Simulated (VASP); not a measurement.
# NbC (Niobocarbide): pressure against volume, fitted and tested on a withheld row

System: NbC (Niobocarbide), 1 Nb and 1 C in the cell, space group Fm-3m. From the study “NbC (Niobocarbide) with PBE + D3(BJ): from relaxation to properties”.

Method: PBE with D3(BJ); plane waves and PAW (Nb_sv, C) (VASP 6.6.1). Settings shared by all rows: PAW datasets (Nb_sv, C), PAW release PBE 64, 7×7×7 k-mesh, ENCUT 520 eV, ISMEAR 0, SIGMA 0.05 eV. Spin-orbit coupling is left out; it would split some degenerate bands. The k-sampling is coarse for a metal, so the Fermi level, pressures and the shape of the cell carry errors. With an odd electron count and no spin the cell is a metal by construction. Modes at Γ alone can't show that the crystal is stable at other wave vectors. No search among competing phases was made, and a listed structure need not be the one stable at ambient conditions. All values are for a static lattice at zero temperature.

Each row is one run; the cell is scaled evenly and the fractional positions agree within 0.0002.

The table, with one value held back:

```tsv
volume (Å³/atom)	pressure (GPa)
10.337	22.30
10.557	14.07
10.777	?
10.997	-0.05
11.217	-6.13
11.437	-11.57
11.657	-16.40
```

**Question.** Fit the rows given and predict the pressure at volume = 10.777 Å³/atom.

**Law.** The bulk modulus is B = −dP/d ln V, and it changes with volume, so the pressure is fitted as a parabola in u = ln(V/10.997). In symbols, P = c0 + c1 u + c2 u², with pressure in GPa.

**Fit.** Least squares on 6 rows gives c0 = -0.068419, c1 = -319.457 and c2 = 673.688.

```tsv
volume (Å³/atom)	u	computed	fit	computed − fit
10.337	-0.061893	22.30	22.284	0.016
10.557	-0.040833	14.07	14.099	-0.029
10.997	0	-0.05	-0.068	0.018
11.217	0.019808	-6.13	-6.132	0.002
11.437	0.039231	-11.57	-11.564	-0.006
11.657	0.058284	-16.40	-16.399	-0.001
```

At V = 10.997, where u = 0, the slope gives B = −dP/d ln V = 319 GPa. The fit crosses zero pressure at u = -2.1e-4, V = 10.99 Å³/atom.

**Prediction.** At volume = 10.777 Å³/atom, u = -0.020208, so the law predicts 6.662 GPa. The computed value is 6.63 GPa, 0.032 below the prediction (0.5 % of it). The row lies between fitted rows, so this is an interpolation. The miss is 2.1 times the rms residual of the fit, 0.016.

Wall times in the study that this comes from, which may hold more runs than are used here (VASP, SCF, PBE+D3(BJ), NbC, 2 atoms, k-mesh 7×7×7, cutoff 520 eV): 7 runs, 5.4 to 7.8 s each, on 2 MPI ranks of Intel Xeon Platinum 8488C (Sapphire Rapids), shared host.

[Lines on the potential files, build, host, timing and source positions are cut from VASP's logs without a mark.]

[Logs are printed without paths, hosts, clocks, repeated set-up lines and the standing remarks that a program may print on its own settings, such as how far it seeks lower states.]

[Hosts, paths, dates, database ids (printed as entryN), source tags and the programs' standing remarks are cut or masked in the printed files.]

[A measured line is paired with the nearest computed mode of its activity, which favours agreement.]

[In band tables of VASP the shares of atoms and orbitals are scaled to a sum of 1 inside the atoms' spheres.]
